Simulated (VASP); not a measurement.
# CsMgF3 (P4/mmm) in VASP: notebook, part 2 of 3

VASP 6.6.1. Earlier steps stand in the parts before.

## (3) Single point, PBEsol (strain -0.0750 x Voigt [0, 0, 1, 0, 0, 0])

File INCAR:

```
SYSTEM = CsMgF3
  PREC = Accurate
  ENCUT = 520
  EDIFF = 1E-7
  ISMEAR = 0
  SIGMA = 0.05
  LREAL = .False.
  LASPH = .True.
  NELM = 80
  ALGO = Normal
  ISIF = 2
  LWAVE = .False.
  LCHARG = .False.
  GGA = PS
  NBANDS = 24
```

File KPOINTS:

```
regular mesh
0
Gamma
  6 6 6
  0 0 0
```

File POSCAR:

```
CsMgF3
1.0
    4.2523070000      0.0000000000      0.0000000000
    0.0000000000      4.2523070000      0.0000000000
    0.0000000000      0.0000000000      3.9333839750
Cs Mg F
1 1 3
Direct
    0.0000000000      0.0000000000      0.0000000000
    0.5000000000      0.5000000000      0.5000000000
    0.0000000000      0.5000000000      0.5000000000
    0.5000000000      0.0000000000      0.5000000000
    0.5000000000      0.5000000000      0.0000000000
```

Potentials or basis: VASP PAW PBE potentials, release 64 (Cs_sv, Mg, F).

Run with:

```sh
$ cat potpaw_PBE.64/Cs_sv/POTCAR potpaw_PBE.64/Mg/POTCAR potpaw_PBE.64/F/POTCAR > POTCAR
$ mpirun -np 1 vasp_std > vasp.out
```

OUTCAR:

```text
SYSTEM = CsMgF3
   PREC = Accurate
   ENCUT = 520
   EDIFF = 1E-7
   ISMEAR = 0
   LREAL = .False.
   LASPH = .True.
   NELM = 80
   ISIF = 2
   GGA = PS

 ion  position               nearest neighbor table
   1  0.000  0.000  0.000-
   2  0.500  0.500  0.500-   5 1.97   5 1.97   3 2.13   4 2.13   4 2.13   3 2.13
   3  0.000  0.500  0.500-   2 2.13   2 2.13
   4  0.500  0.000  0.500-   2 2.13   2 2.13
   5  0.500  0.500  0.000-   2 1.97   2 1.97

  LATTYP: Found a simple tetragonal cell.
 ALAT       =     4.2523070000
 C/A-ratio  =     0.9250000000

  Lattice vectors:

 A1 = (   4.2523070000,   0.0000000000,   0.0000000000)
 A2 = (   0.0000000000,   4.2523070000,   0.0000000000)
 A3 = (   0.0000000000,   0.0000000000,   3.9333839750)

Analysis of symmetry for initial positions (statically):
=====================================================================
 Subroutine PRICEL returns:
 Original cell was already a primitive cell.

 Routine SETGRP: Setting up the symmetry group for a
 simple tetragonal supercell.

 Subroutine GETGRP returns: Found 16 space group operations
 (whereof 16 operations were pure point group operations)
 out of a pool of 16 trial point group operations.

The static configuration has the point symmetry D_4h.

Analysis of symmetry for dynamics (positions and initial velocities):
=====================================================================
 Subroutine PRICEL returns:
 Original cell was already a primitive cell.

 Routine SETGRP: Setting up the symmetry group for a
 simple tetragonal supercell.

 Subroutine GETGRP returns: Found 16 space group operations
 (whereof 16 operations were pure point group operations)
 out of a pool of 16 trial point group operations.

The dynamic configuration has the point symmetry D_4h.

 Subroutine INISYM returns: Found 16 space group operations
 (whereof 16 operations are pure point group operations),
 and found     1 'primitive' translations

----------------------------------------------------------------------------------------

                                     Primitive cell

  volume of cell :      71.1239

  direct lattice vectors                    reciprocal lattice vectors
     4.252307000  0.000000000  0.000000000     0.235166464  0.000000000  0.000000000
     0.000000000  4.252307000  0.000000000     0.000000000  0.235166464  0.000000000
     0.000000000  0.000000000  3.933383975     0.000000000  0.000000000  0.254234015

  length of vectors
     4.252307000  4.252307000  3.933383975     0.235166464  0.235166464  0.254234015

  position of ions in fractional coordinates (direct lattice)
     0.000000000  0.000000000  0.000000000
     0.500000000  0.500000000  0.500000000
     0.000000000  0.500000000  0.500000000
     0.500000000  0.000000000  0.500000000
     0.500000000  0.500000000  0.000000000

  ion indices of the primitive-cell ions
   primitive index   ion index
                 1           1
                 2           2
                 3           3
                 4           4
                 5           5

----------------------------------------------------------------------------------------

 KPOINTS: regular mesh

Automatic generation of k-mesh.
 Grid dimensions read from file:
[... 23 lines left out ...]
  0.166667  0.000000  0.000000      4.000000
  0.333333  0.000000  0.000000      4.000000
  0.500000  0.000000  0.000000      2.000000
  0.166667  0.166667  0.000000      4.000000
  0.333333  0.166667  0.000000      8.000000
[... 16 lines left out ...]
  0.333333  0.000000  0.333333      8.000000
  0.500000  0.000000  0.333333      4.000000
 [... further k-points ...]
   k-points           NKPTS =     40   k-points in BZ     NKDIM =     40   number of bands    NBANDS=     24
   number of dos      NEDOS =    301   number of ions     NIONS =      5
   total plane-waves  NPLWV =  30720
   dimension x,y,z NGX =    32 NGY =   32 NGZ =   30
   dimension x,y,z NGXF=    64 NGYF=   64 NGZF=   60
   ions per type =               1   1   3
   NGX,Y,Z   is equivalent  to a cutoff of  12.51, 12.51, 12.68 a.u.
   NGXF,Y,Z  is equivalent  to a cutoff of  25.02, 25.02, 25.36 a.u.
 SYSTEM =  CsMgF3
   PREC   = accura    normal or accurate (medium, high low for compatibility)
   ISTART =      0    job   : 0-new  1-cont  2-samecut
   ICHARG =      2    charge: 1-file 2-atom 10-const
   ISPIN  =      1    spin polarized calculation?
   LNONCOLLINEAR =      F non collinear calculations
   LSORBIT =      F    spin-orbit coupling
   LASPH  =      T    aspherical Exc in radial PAW
   ENCUT  =  520.0 eV  38.22 Ry    6.18 a.u.   7.91  7.91  7.31*2*pi/ulx,y,z
   NELM   =     80;   NELMIN=  2; NELMDL= -5     # of ELM steps
   EDIFF  = 0.1E-06   stopping-criterion for ELM
   LREAL  =      F    real-space projection
   EDIFFG = 0.1E-05   stopping-criterion for IOM
   NSW    =      0    number of steps for IOM
   IBRION =     -1    ionic relax: 0-MD 1-quasi-New 2-CG
   NFREE  =      0    steps in history (QN), initial steepest desc. (CG)
   ISIF   =      2    stress and relaxation
   ISYM   =      2    0-nonsym 1-usesym 2-fastsym
   POTIM  = 0.5000    time-step for ionic-motion
   TEBEG  =    0.0;   TEEND  =   0.0 temperature during run
   PSTRESS=    0.0 pullay stress
   NELECT =      32.0000    total number of electrons
   NUPDOWN=      -1.0000    fix difference up-down
   EMIN   =  10.00;   EMAX   =-10.00  energy-range for DOS
   EFERMI =   0.00;   METHOD = LEGACY
   ISMEAR =     0;   SIGMA  =   0.05  broadening in eV -4-tet -1-fermi 0-gaus
   EFERMI_NEDOS =   21; number of points for ismear=-14 and -15
   IALGO  =     38    algorithm
   IMIX   =      4    mixing-type and parameters
     AMIX     =   0.40;   BMIX     =  1.00
     AMIX_MAG =   1.60;   BMIX_MAG =  1.00
  volume/ion in A,a.u.               =      14.22        95.99
  Fermi-wavevector in a.u.,A,eV,Ry     =   1.254449  2.370565 21.410699  1.573642
  Thomas-Fermi vector in A             =   2.388253
   LORBIT       =      0    0 simple, 1 ext, 2 COOP (PROOUT), +10 PAW based schemes
   GGA     = PS    functional components
   LHFCALC =     F    Hartree Fock is set to
   AEXX    =    0.0000 exact exchange contribution
   IVDW    =     0    specifies the selected vdW correction
   LEPSILON=     F    determine dielectric tensor
   LRPA    =     F    only Hartree local field effects (RPA)
 non-spin polarized calculation
 Gauss-broadening in eV      SIGMA  =   0.05
  energy-cutoff  :      520.00
  volume of cell :       71.12
 maximum number of plane-waves:      1936
 NGX is ok and might be reduce to    32
   NGX = 15   NGY = 15   NGZ = 15

 number of electron      31.9999963 magnetization

 Free energy of the ion-electron system (eV)
  ---------------------------------------------------
  ext. energy  EPLUGINS =         0.00000000
  ---------------------------------------------------
  free energy    TOTEN  =       -24.53513258 eV

  energy without entropy =      -24.53513258  energy(sigma->0) =      -24.53513258

 E-fermi :  -0.2868     XC(G=0): -10.2977

 val. band max:       -0.5481039329   @ k =   0.5000   0.5000   0.5000
 cond. band min:       6.3189712864   @ k =   0.0000   0.0000   0.0000
 fundamental gap:      6.8670752193
 Fermi energy:        -0.2867705671

 k-point     1 :       0.0000    0.0000    0.0000
  band No.  band energies     occupation
      1     -21.0143      2.00000
      2     -20.2670      2.00000
      3     -20.0670      2.00000
      4     -17.2390      2.00000
      5      -5.1941      2.00000
      6      -5.1941      2.00000
[... 637 lines left out ...]
     23      13.2296      0.00000
     24      13.5420      0.00000

 [... further k-points ...]

------------------------ aborting loop because EDIFF is reached ----------------------------------------

  FORCE on cell =-STRESS in cart. coord.  units (eV):
  Direction    XX          YY          ZZ          XY          YZ          ZX
  --------------------------------------------------------------------------------------
  -------------------------------------------------------------------------------------
  Total        0.1384310      0.1384310      2.6837995      0.0000000      0.0000000      0.0000000
  in kB        3.1183753      3.1183753     60.4567894      0.0000000      0.0000000      0.0000000
  external PRESSURE =      22.2311800 kB  Pullay stress =       0.0000000 kB

 VOLUME and BASIS-vectors are now :
 -----------------------------------------------------------------------------
  energy-cutoff  :      520.00
  volume of cell :       71.12
      direct lattice vectors                 reciprocal lattice vectors
     4.252307000  0.000000000  0.000000000     0.235166464  0.000000000  0.000000000
     0.000000000  4.252307000  0.000000000     0.000000000  0.235166464  0.000000000
     0.000000000  0.000000000  3.933383975     0.000000000  0.000000000  0.254234015

 POSITION                                       TOTAL-FORCE (eV/Angst)
 -----------------------------------------------------------------------------------
      0.00000      0.00000      0.00000         0.000000      0.000000      0.000000
      2.12615      2.12615      1.96669         0.000000      0.000000      0.000000
      0.00000      2.12615      1.96669         0.000000      0.000000      0.000000
      2.12615      0.00000      1.96669         0.000000      0.000000      0.000000
      2.12615      2.12615      0.00000         0.000000      0.000000      0.000000
 -----------------------------------------------------------------------------------
    total drift:                                0.000000     -0.000000     -0.000000

  FREE ENERGIE OF THE ION-ELECTRON SYSTEM (eV)
  ---------------------------------------------------
  free  energy   TOTEN  =       -24.5351325780 eV

  energy  without entropy=      -24.5351325780  energy(sigma->0) =      -24.53513258
```

OSZICAR:

```text
N       E                     dE             d eps       ncg     rms          rms(c)
DAV:   1     0.186859429069E+03    0.18686E+03   -0.17254E+04  1920   0.126E+03
DAV:   2    -0.165401224410E+02   -0.20340E+03   -0.19321E+03  2616   0.274E+02
DAV:   3    -0.265162779143E+02   -0.99762E+01   -0.99376E+01  2408   0.597E+01
DAV:   4    -0.265698074472E+02   -0.53530E-01   -0.53525E-01  2096   0.510E+00
DAV:   5    -0.265700849504E+02   -0.27750E-03   -0.27750E-03  2464   0.358E-01    0.812E+00
DAV:   6    -0.245428067993E+02    0.20273E+01   -0.60261E+00  2248   0.222E+01    0.266E+00
DAV:   7    -0.245540485553E+02   -0.11242E-01   -0.66646E-01  2072   0.441E+00    0.185E+00
DAV:   8    -0.245383881531E+02    0.15660E-01   -0.86723E-02  2248   0.269E+00    0.425E-01
DAV:   9    -0.245348169503E+02    0.35712E-02   -0.17524E-02  2408   0.107E+00    0.894E-02
DAV:  10    -0.245350916958E+02   -0.27475E-03   -0.14851E-03  2088   0.242E-01    0.410E-02
DAV:  11    -0.245351324982E+02   -0.40802E-04   -0.12718E-04  2496   0.992E-02    0.637E-03
DAV:  12    -0.245351328448E+02   -0.34667E-06   -0.15969E-05  2232   0.303E-02    0.334E-03
DAV:  13    -0.245351326815E+02    0.16332E-06   -0.84254E-07  2336   0.614E-03    0.208E-03
DAV:  14    -0.245351325730E+02    0.10853E-06   -0.27439E-07  2304   0.516E-03    0.246E-04
DAV:  15    -0.245351325780E+02   -0.49899E-08   -0.18675E-08  1216   0.112E-03
   1 F= -.24535133E+02 E0= -.24535133E+02  d E =-.178593E-15
```

Wall time 22 s (1 thread of Intel Xeon 6975P-C (Granite Rapids), shared host); peak memory 0.22 GiB.

Results:

* Free energy: -24.5351 eV
* Pressure: 2.2 GPa
* Band gap on the k mesh: 6.87 eV (least direct gap 6.92 eV)

Caveat: the cell differs from its parent crystal (strain -0.0750 x Voigt [0, 0, 1, 0, 0, 0]); the stress differs along the axes, from 0 to 6 GPa; the PAW data sets were made with another functional, which shifts forces and pressure a little; spin-orbit coupling is left out, which moves the levels of the heavy elements. A k mesh can miss the band edges.

## (4) Single point, PBEsol (strain +0.0750 x Voigt [0, 0, 1, 0, 0, 0])

File INCAR:

```
SYSTEM = CsMgF3
ALGO = Normal
EDIFF = 1E-7
ENCUT = 520
GGA = PS
ISIF = 2
ISMEAR = 0
LASPH = .True.
LCHARG = .True.
LELF = .True.
LREAL = .False.
LVHAR = .True.
LWAVE = .False.
NBANDS = 24
NELM = 100
PREC = Accurate
SIGMA = 0.05
```

File KPOINTS:

```
k-points
0
Gamma
  6 6 6
  0 0 0
```

POSCAR, as its differences from that of step 3:

```diff
@@ -4,3 +4,3 @@
     0.0000000000      4.2523070000      0.0000000000
-    0.0000000000      0.0000000000      3.9333839750
+    0.0000000000      0.0000000000      4.5712300250
 Cs Mg F
```

Run with:

```sh
$ cat potpaw_PBE.64/Cs_sv/POTCAR potpaw_PBE.64/Mg/POTCAR potpaw_PBE.64/F/POTCAR > POTCAR
$ mpirun -np 1 vasp_std > vasp.out
```

Wall time 25 s (1 thread of Intel Xeon 6975P-C (Granite Rapids), shared host); peak memory 0.23 GiB.

It converged, with:

```
Free energy            : -24.3676 eV
Pressure               : -6.5 GPa
Band gap on the k mesh : 5.90 eV (least direct gap 5.95 eV)
```

Stress tensor (GPa, compression positive):
```
-5.89  0.00  0.00
 0.00 -5.89  0.00
 0.00  0.00 -7.61
```

Levels at points of the mesh, in eV from the valence-band top:
| k point | band 12 | band 13 | band 14 | band 15 | band 16 | band 17 | band 18 | band 19 | band 20 | band 21 |
| --- | --- | --- | --- | --- | --- | --- | --- | --- | --- | --- |
| (0.00, 0.00, 0.00) | -0.64 | -0.64 | -0.23 | -0.06 | -0.06 | 5.90 | 8.15 | 8.50 | 10.77 | 10.77 |
| (0.50, 0.00, 0.00) | -0.76 | -0.67 | -0.64 | -0.62 | -0.58 | 8.52 | 8.87 | 9.49 | 10.60 | 11.45 |
| (0.50, 0.50, 0.00) | -1.12 | -1.12 | -0.23 | -0.01 | -0.01 | 8.48 | 10.34 | 10.86 | 10.86 | 11.54 |
| (0.00, 0.00, 0.50) | -0.91 | -0.67 | -0.67 | -0.23 | -0.23 | 8.34 | 8.70 | 8.96 | 11.16 | 11.16 |
| (0.50, 0.00, 0.50) | -1.02 | -0.79 | -0.52 | -0.49 | -0.24 | 8.36 | 9.96 | 11.14 | 11.45 | 11.46 |
| (0.50, 0.50, 0.50) | -0.51 | -0.51 | -0.22 | 0.00 | 0.00 | 8.33 | 8.38 | 8.38 | 11.26 | 12.92 |

Caveat: the cell differs from its parent crystal (strain +0.0750 x Voigt [0, 0, 1, 0, 0, 0]); the cell stands under tension; the PAW data sets were made with another functional, which shifts forces and pressure a little; spin-orbit coupling is left out, which moves the levels of the heavy elements. A k mesh can miss the band edges.

## (5) Single point, PBEsol (strain +0.0875 x Voigt [0, 0, 1, 0, 0, 0])

File INCAR:

```
PREC     = Accurate       # precision mode
ENCUT    = 520            # plane-wave cutoff, eV
EDIFF    = 1E-6           # SCF threshold, eV
ISMEAR   = 0              # smearing method
SIGMA    = 0.05           # smearing width, eV
LREAL    = False          # projectors in reciprocal space
LASPH    = True           # aspherical terms in the spheres
NELM     = 60             # most SCF steps
ALGO     = Normal         # electronic algorithm
ISIF     = 2              # what is computed and relaxed
LWAVE    = False          # write WAVECAR
LCHARG   = True           # write CHGCAR
GGA      = PS             # functional
LELF     = True           # ELF
LVHAR    = True         
NBANDS   = 24             # bands
```

File KPOINTS:

```
regular mesh
0
Gamma
  6 6 6
```

POSCAR, as its differences from that of step 4:

```diff
@@ -4,3 +4,3 @@
     0.0000000000      4.2523070000      0.0000000000
-    0.0000000000      0.0000000000      4.5712300250
+    0.0000000000      0.0000000000      4.6243838625
 Cs Mg F
```

Potentials or basis: VASP PAW PBE potentials, release 64 (Cs_sv, Mg, F).

Run with:

```sh
$ cat potpaw_PBE.64/Cs_sv/POTCAR potpaw_PBE.64/Mg/POTCAR potpaw_PBE.64/F/POTCAR > POTCAR
$ mpirun -np 1 vasp_std > vasp.out
```

OUTCAR:

```text
PREC = Accurate
   ENCUT = 520
   EDIFF = 1E-6
   ISMEAR = 0
   LREAL = False
   LASPH = True
   NELM = 60
   ISIF = 2
   GGA = PS

 ion  position               nearest neighbor table
   1  0.000  0.000  0.000-
   2  0.500  0.500  0.500-   3 2.13   4 2.13   4 2.13   3 2.13   5 2.31   5 2.31
   3  0.000  0.500  0.500-   2 2.13   2 2.13
   4  0.500  0.000  0.500-   2 2.13   2 2.13
   5  0.500  0.500  0.000-   2 2.31   2 2.31

  LATTYP: Found a simple tetragonal cell.
[... 844 lines left out ...]

 [... further k-points ...]
[... 5 lines left out ...]
  --------------------------------------------------------------------------------------
  -------------------------------------------------------------------------------------
  Total       -3.2298487     -3.2298487     -4.1616852      0.0000000      0.0000000      0.0000000
  in kB      -61.8856072    -61.8856072    -79.7400870      0.0000000      0.0000000      0.0000000
  external PRESSURE =     -67.8371005 kB  Pullay stress =       0.0000000 kB

 VOLUME and BASIS-vectors are now :
 -----------------------------------------------------------------------------
  energy-cutoff  :      520.00
  volume of cell :       83.62
      direct lattice vectors                 reciprocal lattice vectors
     4.252307000  0.000000000  0.000000000     0.235166464  0.000000000  0.000000000
     0.000000000  4.252307000  0.000000000     0.000000000  0.235166464  0.000000000
     0.000000000  0.000000000  4.624383863     0.000000000  0.000000000  0.216245024

 POSITION                                       TOTAL-FORCE (eV/Angst)
 -----------------------------------------------------------------------------------
      0.00000      0.00000      0.00000         0.000000      0.000000      0.000000
      2.12615      2.12615      2.31219         0.000000      0.000000      0.000000
      0.00000      2.12615      2.31219         0.000000      0.000000      0.000000
      2.12615      0.00000      2.31219         0.000000      0.000000      0.000000
      2.12615      2.12615      0.00000         0.000000      0.000000      0.000000
 -----------------------------------------------------------------------------------
    total drift:                                0.000000     -0.000000     -0.000000

  FREE ENERGIE OF THE ION-ELECTRON SYSTEM (eV)
  ---------------------------------------------------
  free  energy   TOTEN  =       -24.3223147500 eV

  energy  without entropy=      -24.3223147500  energy(sigma->0) =      -24.32231475
```

OSZICAR:

```text
N       E                     dE             d eps       ncg     rms          rms(c)
DAV:   1     0.188208363686E+03    0.18821E+03   -0.16773E+04  1920   0.124E+03
DAV:   2    -0.153069602794E+02   -0.20352E+03   -0.19335E+03  2632   0.266E+02
DAV:   3    -0.264645710677E+02   -0.11158E+02   -0.11115E+02  2496   0.619E+01
DAV:   4    -0.265295147559E+02   -0.64944E-01   -0.64940E-01  2000   0.556E+00
DAV:   5    -0.265298912905E+02   -0.37653E-03   -0.37653E-03  2488   0.411E-01    0.822E+00
DAV:   6    -0.243500388436E+02    0.21799E+01   -0.66541E+00  2280   0.228E+01    0.292E+00
DAV:   7    -0.243526437489E+02   -0.26049E-02   -0.82183E-01  1984   0.470E+00    0.198E+00
DAV:   8    -0.243270111969E+02    0.25633E-01   -0.12272E-01  2336   0.303E+00    0.495E-01
DAV:   9    -0.243219093921E+02    0.51018E-02   -0.24984E-02  2376   0.113E+00    0.111E-01
DAV:  10    -0.243222396190E+02   -0.33023E-03   -0.15443E-03  2080   0.240E-01    0.548E-02
DAV:  11    -0.243223146783E+02   -0.75059E-04   -0.18489E-04  2400   0.116E-01    0.899E-03
DAV:  12    -0.243223151240E+02   -0.44561E-06   -0.24762E-05  2224   0.388E-02    0.474E-03
DAV:  13    -0.243223147500E+02    0.37400E-06   -0.11492E-06  1760   0.737E-03
   1 F= -.24322315E+02 E0= -.24322315E+02  d E =-.215826E-12
```

stdout:

```text
POSCAR found type information on POSCAR CsMgF
 POSCAR found :  3 types and       5 ions
 scaLAPACK will be used
 -----------------------------------------------------------------------------
|                                                                             |
|                                                                             |
|     You enforced a specific xc type in the INCAR file but a different       |
|     I HOPE YOU KNOW WHAT YOU ARE DOING!                                     |
|                                                                             |
 -----------------------------------------------------------------------------

 LDA part: xc-table for (Slater+PW92), standard interpolation
 POSCAR, INCAR and KPOINTS ok, starting setup
 FFT: planning ... GRIDC
 FFT: planning ... GRID_SOFT
 FFT: planning ... GRID
 WAVECAR not read
 entering main loop
```

Wall time 22 s (1 thread of Intel Xeon 6975P-C (Granite Rapids), shared host); peak memory 0.23 GiB.

What came out:

| Property | Result |
| --- | --- |
| Free energy | -24.3223 eV |
| Pressure | -6.8 GPa |
| Band gap on the k mesh | 5.78 eV (least direct gap 5.86 eV) |

Stress tensor (GPa, compression positive):
```
-6.19  0.00  0.00
 0.00 -6.19  0.00
 0.00  0.00 -7.97
```

Caveat: the cell differs from its parent crystal (strain +0.0875 x Voigt [0, 0, 1, 0, 0, 0]); the cell stands under tension; the PAW data sets were made with another functional, which shifts forces and pressure a little; spin-orbit coupling is left out, which moves the levels of the heavy elements. A k mesh can miss the band edges.

[end of part 2 of 3]
